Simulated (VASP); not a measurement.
# Si32B (a cell with a defect) in VASP: a series of runs

The runs below take Si32B (a cell with a defect) through single point, with PBE.

Program: VASP 6.6.1. These are calculated values, not measurements. Logs are shortened: lines on timing, memory, paths and dates and some standing lists are left out, and cuts for length are marked.

**1. The cell of the first run**

The cell holds a defect, 33 atoms: a = 9.474 Å, b = 9.474 Å, c = 9.474 Å, α = 109.47°, β = 109.47°, γ = 109.47°.

**2. Single point, PBE**

File INCAR:

```
PREC = Accurate ; ENCUT = 420
EDIFF = 1E-6 ; ISMEAR = 0
SIGMA = 0.01 ; LREAL = Auto
LASPH = True ; NELM = 120
ALGO = Normal ; ISIF = 2
LWAVE = False ; LCHARG = True
GGA = PE ; LELF = True
LVHAR = True ; NELECT = 130.0
NBANDS = 88 ; GGA_COMPAT = False
```

File KPOINTS:

```
Automatic mesh
0
Gamma
  1 1 1
  0.25 0.25 0.25
```

File POSCAR:

```
Si32B
1.0
   -5.4700139511      5.4700139511      5.4700139511
    5.4700139511     -5.4700139511      5.4700139511
    5.4700139511      5.4700139511     -5.4700139511
Si B
32 1
Direct
   -0.0107451109     -0.0099437936      0.2429810226
    0.0027429450      0.2547038183      0.0063703159
   -0.0057195260      0.5021881544      0.7538088838
    0.0045384751      0.7515015336      0.4997954101
    0.2539135334      0.0035667154      0.0063908369
    0.2459941583      0.2468024664      0.7564084335
    0.2130046588      0.4882468562      0.4998787928
    0.2473566057      0.7410347601      0.2458121470
    0.5013649171     -0.0049432472      0.7537692710
    0.4873910982      0.2140039649      0.4998812338
    0.5203837400      0.5211418773      0.2539283730
    0.4961059886      0.7481058545     -0.0068072811
    0.7506679108      0.0054377981      0.4998010963
    0.7402270118      0.2481472872      0.2457717074
    0.7472989576      0.4969182871     -0.0068250104
    0.7660533421      0.7667978071      0.7453768038
   -0.0024552420     -0.0016221353      0.4997243995
   -0.0173432600      0.2373268396      0.2421440012
   -0.0035339990      0.4972942334     -0.0002296159
    0.0119519311      0.7564898390      0.7527998413
    0.2365407439     -0.0165378136      0.2421772812
    0.2567029047      0.2575206918      0.0155218446
    0.2403099156      0.4949656575      0.7574522580
    0.2527995557      0.7494409950      0.4998274570
    0.4964728434     -0.0027285798     -0.0002474962
    0.4941503821      0.2410953502      0.7574255381
    0.4264749180      0.4274664557      0.4993515663
    0.5026922928      0.7597567690      0.2467837130
    0.7556817823      0.0127201954      0.7527849774
    0.7485943095      0.2536949874      0.4998287713
    0.7589611853      0.5034884131      0.2467632849
    0.7408041517      0.7416213756     -0.0160127937
    0.5994377204      0.6002360346      0.4996410910
```

Potentials or basis: VASP PAW PBE potentials, release 64 (Si, B).

Launch:

```bash
$ cat potpaw_PBE.64/Si/POTCAR potpaw_PBE.64/B/POTCAR > POTCAR
$ mpirun -np 1 vasp_std > vasp.out
```

OUTCAR:

```text
PREC = Accurate
   ENCUT = 420
   EDIFF = 1E-6
   ISMEAR = 0
   LREAL = Auto
   LASPH = True
   NELM = 120
   ISIF = 2
   GGA = PE
   NELECT = 130.0

 ion  position               nearest neighbor table
   1  0.989  0.990  0.243-  18 2.37  21 2.37  17 2.38  32 2.39
   2  0.003  0.255  0.006-  19 2.34  29 2.35  18 2.36  22 2.37
   3  0.994  0.502  0.754-  19 2.34  23 2.34  20 2.36  30 2.36
   4  0.005  0.752  0.500-  24 2.36  20 2.36  31 2.36  17 2.36
   5  0.254  0.004  0.006-  25 2.34  20 2.35  21 2.36  22 2.37
   6  0.246  0.247  0.756-  23 2.37  26 2.37  17 2.38  22 2.39
   7  0.213  0.488  0.500-  27 2.28  23 2.34  18 2.34  24 2.38
   8  0.247  0.741  0.246-  19 2.34  21 2.34  28 2.36  24 2.36
   9  0.501  0.995  0.754-  25 2.34  26 2.34  29 2.36  24 2.36
  10  0.487  0.214  0.500-  27 2.28  26 2.34  21 2.34  30 2.38
  11  0.520  0.521  0.254-  33 1.96  31 2.34  28 2.34  22 2.43  27 3.04
  12  0.496  0.748  0.993-  25 2.34  28 2.35  23 2.36  32 2.37
  13  0.751  0.005  0.500-  30 2.36  29 2.36  28 2.36  17 2.36
  14  0.740  0.248  0.246-  25 2.34  18 2.34  31 2.36  30 2.36
  15  0.747  0.497  0.993-  19 2.34  31 2.35  26 2.36  32 2.37
  16  0.766  0.767  0.745-  33 1.96  20 2.34  29 2.34  32 2.43  27 3.04
  17  0.998  0.998  0.500-   4 2.36  13 2.36   6 2.38   1 2.38
  18  0.983  0.237  0.242-  14 2.34   7 2.34   2 2.36   1 2.37
  19  0.996  0.497  1.000-  15 2.34   3 2.34   2 2.34   8 2.34
  20  0.012  0.756  0.753-  16 2.34   5 2.35   4 2.36   3 2.36
  21  0.237  0.983  0.242-   8 2.34  10 2.34   5 2.36   1 2.37
  22  0.257  0.258  0.016-   2 2.37   5 2.37   6 2.39  11 2.43
  23  0.240  0.495  0.757-   7 2.34   3 2.34  12 2.36   6 2.37
  24  0.253  0.749  0.500-   4 2.36   9 2.36   8 2.36   7 2.38
  25  0.496  0.997  1.000-  12 2.34   5 2.34   9 2.34  14 2.34
  26  0.494  0.241  0.757-  10 2.34   9 2.34  15 2.36   6 2.37
  27  0.426  0.427  0.499-  33 1.89   7 2.28  10 2.28  11 3.04  16 3.04
  28  0.503  0.760  0.247-  11 2.34  12 2.35  13 2.36   8 2.36
  29  0.756  0.013  0.753-  16 2.34   2 2.35  13 2.36   9 2.36
  30  0.749  0.254  0.500-  13 2.36   3 2.36  14 2.36  10 2.38
  31  0.759  0.503  0.247-  11 2.34  15 2.35   4 2.36  14 2.36
  32  0.741  0.742  0.984-  12 2.37  15 2.37   1 2.39  16 2.43
  33  0.599  0.600  0.500-  27 1.89  11 1.96  16 1.96

  LATTYP: Found a body centered cubic cell.
 ALAT       =    10.9400279022

  Lattice vectors:

 A1 = (  -5.4700139511,   5.4700139511,   5.4700139511)
 A2 = (   5.4700139511,  -5.4700139511,   5.4700139511)
 A3 = (   5.4700139511,   5.4700139511,  -5.4700139511)

Analysis of symmetry for initial positions (statically):
=====================================================================
 Subroutine PRICEL returns:
 Original cell was already a primitive cell.

 Routine SETGRP: Setting up the symmetry group for a
 body centered cubic supercell.

 Subroutine GETGRP returns: Found  1 space group operations
 (whereof  1 operations were pure point group operations)
 out of a pool of 48 trial point group operations.

The static configuration has the point symmetry C_1 .

Analysis of symmetry for dynamics (positions and initial velocities):
=====================================================================
 Subroutine PRICEL returns:
 Original cell was already a primitive cell.

 Routine SETGRP: Setting up the symmetry group for a
 body centered cubic supercell.

 Subroutine GETGRP returns: Found  1 space group operations
 (whereof  1 operations were pure point group operations)
 out of a pool of 48 trial point group operations.

The dynamic configuration has the point symmetry C_1 .

 Subroutine INISYM returns: Found  1 space group operations
 (whereof  1 operations are pure point group operations),
 and found     1 'primitive' translations

----------------------------------------------------------------------------------------

                                     Primitive cell

  volume of cell :     654.6743

  direct lattice vectors                    reciprocal lattice vectors
    -5.470013951  5.470013951  5.470013951     0.000000000  0.091407445  0.091407445
     5.470013951 -5.470013951  5.470013951     0.091407445  0.000000000  0.091407445
     5.470013951  5.470013951 -5.470013951     0.091407445  0.091407445  0.000000000

  length of vectors
     9.474342081  9.474342081  9.474342081     0.129269649  0.129269649  0.129269649

  position of ions in fractional coordinates (direct lattice)
     0.989254889  0.990056206  0.242981023
     0.002742945  0.254703818  0.006370316
     0.994280474  0.502188154  0.753808884
     0.004538475  0.751501534  0.499795410
     0.253913533  0.003566715  0.006390837
     0.245994158  0.246802466  0.756408433
[... 25 lines left out ...]
     0.740804152  0.741621376  0.983987206
     0.599437720  0.600236035  0.499641091

  ion indices of the primitive-cell ions
   primitive index   ion index
                 1           1
                 2           2
                 3           3
                 4           4
                 5           5
                 6           6
[... 25 lines left out ...]
                32          32
                33          33

----------------------------------------------------------------------------------------

 KPOINTS: Automatic mesh

Automatic generation of k-mesh.
 Grid dimensions read from file:
 generate k-points for:    1    1    1

 Generating k-lattice:

  Cartesian coordinates                     Fractional coordinates (reciprocal lattice)
     0.000000000  0.091407445  0.091407445     1.000000000  0.000000000  0.000000000
     0.091407445  0.000000000  0.091407445     0.000000000  1.000000000  0.000000000
     0.091407445  0.091407445  0.000000000     0.000000000  0.000000000  1.000000000

  Length of vectors
     0.129269649  0.129269649  0.129269649

  Shift w.r.t. Gamma in fractional coordinates (k-lattice)
     0.250000000  0.250000000  0.250000000

 Subroutine IBZKPT returns following result:
 ===========================================

 Found      1 irreducible k-points:

 Following reciprocal coordinates:
            Coordinates               Weight
  0.250000  0.250000  0.250000      2.000000
   k-points           NKPTS =      1   k-points in BZ     NKDIM =      1   number of bands    NBANDS=     88
   number of dos      NEDOS =    301   number of ions     NIONS =     33
   total plane-waves  NPLWV = 262144
   dimension x,y,z NGX =    64 NGY =   64 NGZ =   64
   dimension x,y,z NGXF=   128 NGYF=  128 NGZF=  128
   ions per type =              32   1
   NGX,Y,Z   is equivalent  to a cutoff of  11.23, 11.23, 11.23 a.u.
   NGXF,Y,Z  is equivalent  to a cutoff of  22.46, 22.46, 22.46 a.u.
 SYSTEM =  unknown system
   PREC   = accura    normal or accurate (medium, high low for compatibility)
   ISTART =      0    job   : 0-new  1-cont  2-samecut
   ICHARG =      2    charge: 1-file 2-atom 10-const
   ISPIN  =      1    spin polarized calculation?
   LNONCOLLINEAR =      F non collinear calculations
   LSORBIT =      F    spin-orbit coupling
   LASPH  =      T    aspherical Exc in radial PAW
   ENCUT  =  420.0 eV  30.87 Ry    5.56 a.u.  15.83 15.83 15.83*2*pi/ulx,y,z
   NELM   =    120;   NELMIN=  2; NELMDL= -5     # of ELM steps
   EDIFF  = 0.1E-05   stopping-criterion for ELM
   LREAL  =      T    real-space projection
   EDIFFG = 0.1E-04   stopping-criterion for IOM
   NSW    =      0    number of steps for IOM
   IBRION =     -1    ionic relax: 0-MD 1-quasi-New 2-CG
   NFREE  =      0    steps in history (QN), initial steepest desc. (CG)
   ISIF   =      2    stress and relaxation
   ISYM   =      2    0-nonsym 1-usesym 2-fastsym
   POTIM  = 0.5000    time-step for ionic-motion
   TEBEG  =    0.0;   TEEND  =   0.0 temperature during run
   PSTRESS=    0.0 pullay stress
   NELECT =     130.0000    total number of electrons
   NUPDOWN=      -1.0000    fix difference up-down
   EMIN   =  10.00;   EMAX   =-10.00  energy-range for DOS
   EFERMI =   0.00;   METHOD = LEGACY
   ISMEAR =     0;   SIGMA  =   0.01  broadening in eV -4-tet -1-fermi 0-gaus
   EFERMI_NEDOS =   21; number of points for ismear=-14 and -15
   IALGO  =     38    algorithm
   IMIX   =      4    mixing-type and parameters
     AMIX     =   0.40;   BMIX     =  1.00
     AMIX_MAG =   1.60;   BMIX_MAG =  1.00
  volume/ion in A,a.u.               =      19.84       133.88
  Fermi-wavevector in a.u.,A,eV,Ry     =   0.955097  1.804872 12.411376  0.912210
  Thomas-Fermi vector in A             =   2.083904
   LORBIT       =      0    0 simple, 1 ext, 2 COOP (PROOUT), +10 PAW based schemes
   GGA     = PE    functional components
   LHFCALC =     F    Hartree Fock is set to
   AEXX    =    0.0000 exact exchange contribution
   IVDW    =     0    specifies the selected vdW correction
   LEPSILON=     F    determine dielectric tensor
   LRPA    =     F    only Hartree local field effects (RPA)
 non-spin polarized calculation
 Gauss-broadening in eV      SIGMA  =   0.01
  energy-cutoff  :      420.00
  volume of cell :      654.67
 maximum number of plane-waves:     12788
 NGX is ok and might be reduce to    64
   NGX = 31   NGY = 31   NGZ = 31

 number of electron     130.0000001 magnetization

 Free energy of the ion-electron system (eV)
  ---------------------------------------------------
  ext. energy  EPLUGINS =         0.00000000
  ---------------------------------------------------
  free energy    TOTEN  =      -180.50358887 eV

  energy without entropy =     -180.50358887  energy(sigma->0) =     -180.50358887

 E-fermi :   5.1665     XC(G=0):  -9.3496

 val. band max:        5.1065142556   @ k =   0.2500   0.2500   0.2500
 cond. band min:       6.2935100455   @ k =   0.2500   0.2500   0.2500
 fundamental gap:      1.1869957899
 Fermi energy:         5.1665304198

 k-point     1 :       0.2500    0.2500    0.2500
  band No.  band energies     occupation
      1      -5.6070      2.00000
      2      -5.3824      2.00000
      3      -5.3803      2.00000
      4      -5.3350      2.00000
      5      -3.9065      2.00000
      6      -3.7261      2.00000
[... 69 lines left out ...]
     76       7.4485      0.00000
     77       7.5072      0.00000
 [bands above 77 left out]

------------------------ aborting loop because EDIFF is reached ----------------------------------------

  FORCE on cell =-STRESS in cart. coord.  units (eV):
  Direction    XX          YY          ZZ          XY          YZ          ZX
  --------------------------------------------------------------------------------------
  -------------------------------------------------------------------------------------
  Total       -4.2893084     -4.2899889      5.3124051     -2.3895828      0.0082312     -0.0157365
  in kB      -10.4971781    -10.4988434     13.0009916     -5.8480002      0.0201442     -0.0385117
  external PRESSURE =      -2.6650100 kB  Pullay stress =       0.0000000 kB

 VOLUME and BASIS-vectors are now :
 -----------------------------------------------------------------------------
  energy-cutoff  :      420.00
  volume of cell :      654.67
      direct lattice vectors                 reciprocal lattice vectors
    -5.470013951  5.470013951  5.470013951     0.000000000  0.091407445  0.091407445
     5.470013951 -5.470013951  5.470013951     0.091407445  0.000000000  0.091407445
     5.470013951  5.470013951 -5.470013951     0.091407445  0.091407445  0.000000000

 POSITION                                       TOTAL-FORCE (eV/Angst)
 -----------------------------------------------------------------------------------
      1.33349      1.32473      9.49775        -0.000386      0.000149      0.003162
      1.41308     -1.34338      1.37339         0.002661     -0.001053      0.002104
      1.43159      6.81510      4.06236         0.001171     -0.000743     -0.000116
      6.81979     -1.35201      1.40166         0.001330     -0.001664     -0.001815
     -1.33444      1.40436      1.37346        -0.001089      0.001900      0.001227
      4.14199      4.13314     -1.44196         0.003212      0.004441      0.000568
[... 25 lines left out ...]
      5.38689      5.37795      2.72646        -0.011589     -0.009939      0.018680
      2.73741      2.72868      3.82919        -0.000381     -0.000988      0.019826
 -----------------------------------------------------------------------------------
    total drift:                                0.003171     -0.004349      0.002980

  FREE ENERGIE OF THE ION-ELECTRON SYSTEM (eV)
  ---------------------------------------------------
  free  energy   TOTEN  =      -180.5035888674 eV

  energy  without entropy=     -180.5035888674  energy(sigma->0) =     -180.50358887
```

It took 2.6 min on 1 thread of Intel Xeon (Emerald Rapids), shared host; peak memory 0.54 GiB.

Results:

* Free energy: -180.5036 eV
* Largest force: 0.032 eV/Å

Forces on the atoms (eV/Å):
```
Si   0.000  0.000  0.003
Si   0.003 -0.001  0.002
Si   0.001 -0.001  0.000
Si   0.001 -0.002 -0.002
Si  -0.001  0.002  0.001
Si   0.003  0.004  0.001
Si  -0.016  0.002 -0.001
Si  -0.002 -0.001  0.001
Si   0.000  0.002  0.000
Si   0.002 -0.017 -0.002
Si  -0.015 -0.018  0.003
Si   0.001 -0.002  0.002
Si  -0.004  0.003 -0.004
Si   0.000  0.000  0.001
Si  -0.001  0.001  0.001
Si   0.024  0.020 -0.005
Si   0.002 -0.002 -0.005
Si   0.003  0.001  0.000
Si  -0.001  0.003  0.003
Si   0.005 -0.005 -0.006
Si   0.001  0.001  0.003
Si   0.003  0.005  0.006
Si   0.000  0.001 -0.001
Si  -0.002 -0.001 -0.003
Si   0.002 -0.001  0.003
Si   0.002 -0.001  0.000
Si   0.005  0.011 -0.011
Si   0.000  0.007 -0.010
Si  -0.009  0.003 -0.007
Si   0.000 -0.004 -0.002
Si   0.004 -0.002 -0.009
Si  -0.012 -0.010  0.019
B    0.000 -0.001  0.020
```

Levels at points of the mesh, in eV from the Fermi level:
```
           k point  band 61  band 62  band 63  band 64  band 65  band 66  band 67  band 68  band 69  band 70
(0.25, 0.25, 0.25)    -0.23    -0.21    -0.19    -0.18    -0.06     1.13     1.14     1.83     1.94     1.95
```

Caveat: the k points lie up to 0.81 Å⁻¹ apart, too coarse for converged energies, forces and pressures; the cell carries a net charge on a neutralising background, which shifts energy and pressure; the cell is charged against a uniform background, so pressure and absolute levels hang on convention.

[end of part 1 of 2]
